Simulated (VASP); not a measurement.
# RbMnF3 (Pm-3m) in VASP: single point with r2SCAN

Aim: the single point of RbMnF3 with r2SCAN.

All numbers are computed with VASP 6.6.1; they aren't measurements. Logs are shortened: lines on timing, memory, paths and dates and some standing lists are left out, and cuts for length are marked.

## 1. The cell of the first run

Symmetry: Pm-3m, No. 221, cubic system. Conventional cell: a = 4.276 Å, b = 4.276 Å, c = 4.276 Å, α = 90.00°, β = 90.00°, γ = 90.00°. Within 4.0 Å of Rb (site symmetry m-3m) lie 12 F at 3.02 Å and 8 Mn at 3.70 Å. Mn (site symmetry m-3m) has 6 F at 2.14 Å within 2.8 Å. Within 2.8 Å of F (site symmetry 4/mmm) lie 2 Mn at 2.14 Å.

## 2. Single point, r2SCAN, collinear spin, ferromagnetic start

File POSCAR:

```
RbMnF3
1.0
    4.2757306320      0.0000000000      0.0000000000
    0.0000000000      4.2757306320      0.0000000000
    0.0000000000      0.0000000000      4.2757306320
Rb Mn F
1 1 3
Direct
    0.0000000000      0.0000000000      0.0000000000
    0.5000000000      0.5000000000      0.5000000000
    0.5000000000      0.0000000000      0.5000000000
    0.5000000000      0.5000000000      0.0000000000
    0.0000000000      0.5000000000      0.5000000000
```

File INCAR.step1:

```
SYSTEM = RbMnF3
ALGO = Normal
EDIFF = 1E-5
ENCUT = 660
GGA = PE
GGA_COMPAT = .False.
ISMEAR = 0
ISPIN = 2
LASPH = .True.
LCHARG = .False.
LMAXMIX = 4
LREAL = .False.
LWAVE = .True.
MAGMOM = 0 4.68 0 0 0
NBANDS = 34
NELM = 200
PREC = Accurate
SIGMA = 0.02
```

File INCAR.step2:

```
SYSTEM = RbMnF3
ALGO = Normal
EDIFF = 1E-6
ENCUT = 660
GGA_COMPAT = .False.
ISIF = 2
ISMEAR = 0
ISPIN = 2
ISTART = 1
LASPH = .True.
LCHARG = .True.
LELF = .True.
LMAXMIX = 4
LMIXTAU = .True.
LORBIT = 11
LREAL = .False.
LVHAR = .True.
LWAVE = .False.
MAGMOM = 0 4.68 0 0 0
METAGGA = R2SCAN
NBANDS = 34
NELM = 200
PREC = Accurate
SIGMA = 0.02
```

File KPOINTS:

```
k-points
0
Gamma
  6 6 6
  0 0 0
```

Potentials or basis: VASP PAW PBE potentials, release 64 (Rb_sv, Mn_pv, F).

The run is started by

```sh
$ cat potpaw_PBE.64/Rb_sv/POTCAR potpaw_PBE.64/Mn_pv/POTCAR potpaw_PBE.64/F/POTCAR > POTCAR
$ cp INCAR.step1 INCAR
$ mpirun -np 1 vasp_std > vasp.out
$ cp INCAR.step2 INCAR
$ mpirun -np 1 vasp_std > vasp.out
```

OUTCAR:

```text
SYSTEM = RbMnF3
   EDIFF = 1E-6
   ENCUT = 660
   ISIF = 2
   ISMEAR = 0
   ISPIN = 2
   ISTART = 1
   LASPH = .True.
   LORBIT = 11
   LREAL = .False.
   METAGGA = R2SCAN
   NELM = 200
   PREC = Accurate

 ion  position               nearest neighbor table
   1  0.000  0.000  0.000-   3 3.02   4 3.02   5 3.02   3 3.02   5 3.02   4 3.02   5 3.02   5 3.02
                             3 3.02   4 3.02   3 3.02   4 3.02   2 3.70   2 3.70   2 3.70   2 3.70
   2  0.500  0.500  0.500-   3 2.14   4 2.14   5 2.14   4 2.14   3 2.14   5 2.14   1 3.70   1 3.70
                             1 3.70   1 3.70   1 3.70   1 3.70   1 3.70   1 3.70
   3  0.500  0.000  0.500-   2 2.14   2 2.14   1 3.02   1 3.02   1 3.02   1 3.02
   4  0.500  0.500  0.000-   2 2.14   2 2.14   1 3.02   1 3.02   1 3.02   1 3.02
   5  0.000  0.500  0.500-   2 2.14   2 2.14   1 3.02   1 3.02   1 3.02   1 3.02

  LATTYP: Found a simple cubic cell.
 ALAT       =     4.2757306320

  Lattice vectors:

 A1 = (   4.2757306320,   0.0000000000,   0.0000000000)
 A2 = (   0.0000000000,   4.2757306320,   0.0000000000)
 A3 = (   0.0000000000,   0.0000000000,   4.2757306320)

Analysis of symmetry for initial positions (statically):
=====================================================================
 Subroutine PRICEL returns:
 Original cell was already a primitive cell.

 Routine SETGRP: Setting up the symmetry group for a
 simple cubic supercell.

 Subroutine GETGRP returns: Found 48 space group operations
 (whereof 48 operations were pure point group operations)
 out of a pool of 48 trial point group operations.

The static configuration has the point symmetry O_h .

Analysis of symmetry for dynamics (positions and initial velocities):
=====================================================================
 Subroutine PRICEL returns:
 Original cell was already a primitive cell.

 Routine SETGRP: Setting up the symmetry group for a
 simple cubic supercell.

 Subroutine GETGRP returns: Found 48 space group operations
 (whereof 48 operations were pure point group operations)
 out of a pool of 48 trial point group operations.

The dynamic configuration has the point symmetry O_h .

Analysis of structural, dynamic, and magnetic symmetry:
=====================================================================
 Subroutine PRICEL returns:
 Original cell was already a primitive cell.

 Routine SETGRP: Setting up the symmetry group for a
 simple cubic supercell.

 Subroutine GETGRP returns: Found 48 space group operations
 (whereof 48 operations were pure point group operations)
 out of a pool of 48 trial point group operations.

The overall configuration has the point symmetry O_h .

 Subroutine INISYM returns: Found 48 space group operations
 (whereof 48 operations are pure point group operations),
 and found     1 'primitive' translations

----------------------------------------------------------------------------------------

                                     Primitive cell

  volume of cell :      78.1684

  direct lattice vectors                    reciprocal lattice vectors
     4.275730632  0.000000000  0.000000000     0.233878157  0.000000000  0.000000000
     0.000000000  4.275730632  0.000000000     0.000000000  0.233878157  0.000000000
     0.000000000  0.000000000  4.275730632     0.000000000  0.000000000  0.233878157

  length of vectors
     4.275730632  4.275730632  4.275730632     0.233878157  0.233878157  0.233878157

  position of ions in fractional coordinates (direct lattice)
     0.000000000  0.000000000  0.000000000
     0.500000000  0.500000000  0.500000000
     0.500000000  0.000000000  0.500000000
     0.500000000  0.500000000  0.000000000
     0.000000000  0.500000000  0.500000000

  ion indices of the primitive-cell ions
   primitive index   ion index
                 1           1
                 2           2
                 3           3
                 4           4
                 5           5

----------------------------------------------------------------------------------------

[... 27 lines left out ...]
  0.166667  0.000000  0.000000      6.000000
  0.333333  0.000000  0.000000      6.000000
  0.500000  0.000000  0.000000      3.000000
  0.166667  0.166667  0.000000     12.000000
  0.333333  0.166667  0.000000     24.000000
[... 12 lines left out ...]
  0.500000  0.500000  0.333333      6.000000
  0.500000  0.500000  0.500000      1.000000
   k-points           NKPTS =     20   k-points in BZ     NKDIM =     20   number of bands    NBANDS=     34
   number of dos      NEDOS =    301   number of ions     NIONS =      5
   total plane-waves  NPLWV =  46656
   dimension x,y,z NGX =    36 NGY =   36 NGZ =   36
   dimension x,y,z NGXF=    72 NGYF=   72 NGZF=   72
   ions per type =               1   1   3
   NGX,Y,Z   is equivalent  to a cutoff of  14.00, 14.00, 14.00 a.u.
   NGXF,Y,Z  is equivalent  to a cutoff of  27.99, 27.99, 27.99 a.u.
 SYSTEM =  RbMnF3
   PREC   = accura    normal or accurate (medium, high low for compatibility)
   ISTART =      1    job   : 0-new  1-cont  2-samecut
   ICHARG =      0    charge: 1-file 2-atom 10-const
   ISPIN  =      2    spin polarized calculation?
   LNONCOLLINEAR =      F non collinear calculations
   LSORBIT =      F    spin-orbit coupling
   LASPH  =      T    aspherical Exc in radial PAW
   ENCUT  =  660.0 eV  48.51 Ry    6.96 a.u.   8.96  8.96  8.96*2*pi/ulx,y,z
   NELM   =    200;   NELMIN=  2; NELMDL=  0     # of ELM steps
   EDIFF  = 0.1E-05   stopping-criterion for ELM
   LREAL  =      F    real-space projection
   EDIFFG = 0.1E-04   stopping-criterion for IOM
   NSW    =      0    number of steps for IOM
   IBRION =     -1    ionic relax: 0-MD 1-quasi-New 2-CG
   NFREE  =      0    steps in history (QN), initial steepest desc. (CG)
   ISIF   =      2    stress and relaxation
   ISYM   =      2    0-nonsym 1-usesym 2-fastsym
   POTIM  = 0.5000    time-step for ionic-motion
   TEBEG  =    0.0;   TEEND  =   0.0 temperature during run
   PSTRESS=    0.0 pullay stress
   NELECT =      43.0000    total number of electrons
   NUPDOWN=      -1.0000    fix difference up-down
   EMIN   =  10.00;   EMAX   =-10.00  energy-range for DOS
   EFERMI =   0.00;   METHOD = LEGACY
   ISMEAR =     0;   SIGMA  =   0.02  broadening in eV -4-tet -1-fermi 0-gaus
   EFERMI_NEDOS =   21; number of points for ismear=-14 and -15
   IALGO  =     38    algorithm
   IMIX   =      4    mixing-type and parameters
     AMIX     =   0.40;   BMIX     =  1.00
     AMIX_MAG =   1.60;   BMIX_MAG =  1.00
  volume/ion in A,a.u.               =      15.63       105.50
  Fermi-wavevector in a.u.,A,eV,Ry     =   1.341387  2.534853 24.481210  1.799318
  Thomas-Fermi vector in A             =   2.469624
   LORBIT       =     11    0 simple, 1 ext, 2 COOP (PROOUT), +10 PAW based schemes
   METAGGA = R2SCAN    functional components
   LHFCALC =     F    Hartree Fock is set to
   AEXX    =    0.0000 exact exchange contribution
   IVDW    =     0    specifies the selected vdW correction
   LEPSILON=     F    determine dielectric tensor
   LRPA    =     F    only Hartree local field effects (RPA)
 spin polarized calculation
 Gauss-broadening in eV      SIGMA  =   0.02
  energy-cutoff  :      660.00
  volume of cell :       78.17
 maximum number of plane-waves:      3028
 NGX is ok and might be reduce to    36
   NGX = 17   NGY = 17   NGZ = 17

 number of electron      43.0000029 magnetization       5.0000004

 Free energy of the ion-electron system (eV)
  ---------------------------------------------------
  ext. energy  EPLUGINS =         0.00000000
  ---------------------------------------------------
  free energy    TOTEN  =       -53.04814366 eV

  energy without entropy =      -53.04814366  energy(sigma->0) =      -53.04814366

 E-fermi :   2.1713     XC(G=0):  -9.9813

 val. band max:        2.0549534285   @ k =   0.5000   0.5000   0.5000
 cond. band min:       4.4912971546   @ k =   0.0000   0.0000   0.0000
 fundamental gap:      2.4363437260
 Fermi energy:         2.1713348380

 spin component 1

 k-point     1 :       0.0000    0.0000    0.0000
  band No.  band energies     occupation
      1     -49.9824      1.00000
      2     -49.9824      1.00000
      3     -49.9824      1.00000
      4     -25.1969      1.00000
      5     -22.9902      1.00000
      6     -22.7039      1.00000
[... 709 lines left out ...]
     32      13.1786      0.00000
     33      13.1786      0.00000
 Fermi energy:         2.1713348380

 spin component 2

 k-point     1 :       0.0000    0.0000    0.0000
  band No.  band energies     occupation
      1     -43.4553      1.00000
      2     -43.4553      1.00000
      3     -43.4553      1.00000
      4     -25.1944      1.00000
      5     -22.8469      1.00000
      6     -22.5545      1.00000
[... 709 lines left out ...]
     32      13.4461      0.00000
     33      13.4461      0.00000
 [bands above 33 left out]

------------------------ aborting loop because EDIFF is reached ----------------------------------------

  FORCE on cell =-STRESS in cart. coord.  units (eV):
  Direction    XX          YY          ZZ          XY          YZ          ZX
  --------------------------------------------------------------------------------------
  -------------------------------------------------------------------------------------
  Total       -1.0322928     -1.0322928     -1.0322928      0.0000000      0.0000000      0.0000000
  in kB      -21.1583828    -21.1583828    -21.1583828      0.0000000      0.0000000      0.0000000
  external PRESSURE =     -21.1583828 kB  Pullay stress =       0.0000000 kB

 VOLUME and BASIS-vectors are now :
 -----------------------------------------------------------------------------
  energy-cutoff  :      660.00
  volume of cell :       78.17
      direct lattice vectors                 reciprocal lattice vectors
     4.275730632  0.000000000  0.000000000     0.233878157  0.000000000  0.000000000
     0.000000000  4.275730632  0.000000000     0.000000000  0.233878157  0.000000000
     0.000000000  0.000000000  4.275730632     0.000000000  0.000000000  0.233878157

 POSITION                                       TOTAL-FORCE (eV/Angst)
 -----------------------------------------------------------------------------------
      0.00000      0.00000      0.00000         0.000000      0.000000      0.000000
      2.13787      2.13787      2.13787         0.000000      0.000000      0.000000
      2.13787      0.00000      2.13787         0.000000      0.000000      0.000000
      2.13787      2.13787      0.00000         0.000000      0.000000      0.000000
      0.00000      2.13787      2.13787         0.000000      0.000000      0.000000
 -----------------------------------------------------------------------------------
    total drift:                                0.000000      0.000000      0.000000

  FREE ENERGIE OF THE ION-ELECTRON SYSTEM (eV)
  ---------------------------------------------------
  free  energy   TOTEN  =       -53.0481436617 eV

  energy  without entropy=      -53.0481436617  energy(sigma->0) =      -53.04814366

 total charge

# of ion       s       p       d       tot
------------------------------------------
    1        1.938   5.415   0.019   7.372
    2        0.161   6.134   4.935  11.230
    3        1.730   4.390   0.000   6.121
    4        1.730   4.390   0.000   6.121
    5        1.730   4.390   0.000   6.121
--------------------------------------------------
tot          7.291  24.718   4.954  36.963

 magnetization (x)

# of ion       s       p       d       tot
------------------------------------------
    1       -0.000  -0.001   0.000  -0.001
    2        0.023   0.021   4.589   4.633
    3        0.006   0.049   0.000   0.055
    4        0.006   0.049   0.000   0.055
    5        0.006   0.049   0.000   0.055
--------------------------------------------------
tot          0.041   0.168   4.590   4.799
```

It took 6.7 min on 1 thread of Intel Xeon 8259CL, shared host; peak memory 0.33 GiB.

What came out:

```
Free energy                                           : -53.0481 eV
Pressure                                              : -2.1 GPa
Band gap on the k mesh                                : 2.44 eV (least direct gap 3.63 eV)
Net moment                                            : 5.00 μB per cell
Site moments                                          : Rb -0.00; Mn +4.63; F +0.06 μB
Valence electrons inside the program's atomic spheres : Rb 7.37; Mn 11.23; F 6.12
```

Caveat: the PAW data sets were made with another functional, which shifts forces and pressure a little; a cell with one magnetic atom can't hold antiferromagnetic order, which such compounds often take. A k mesh can miss the band edges.
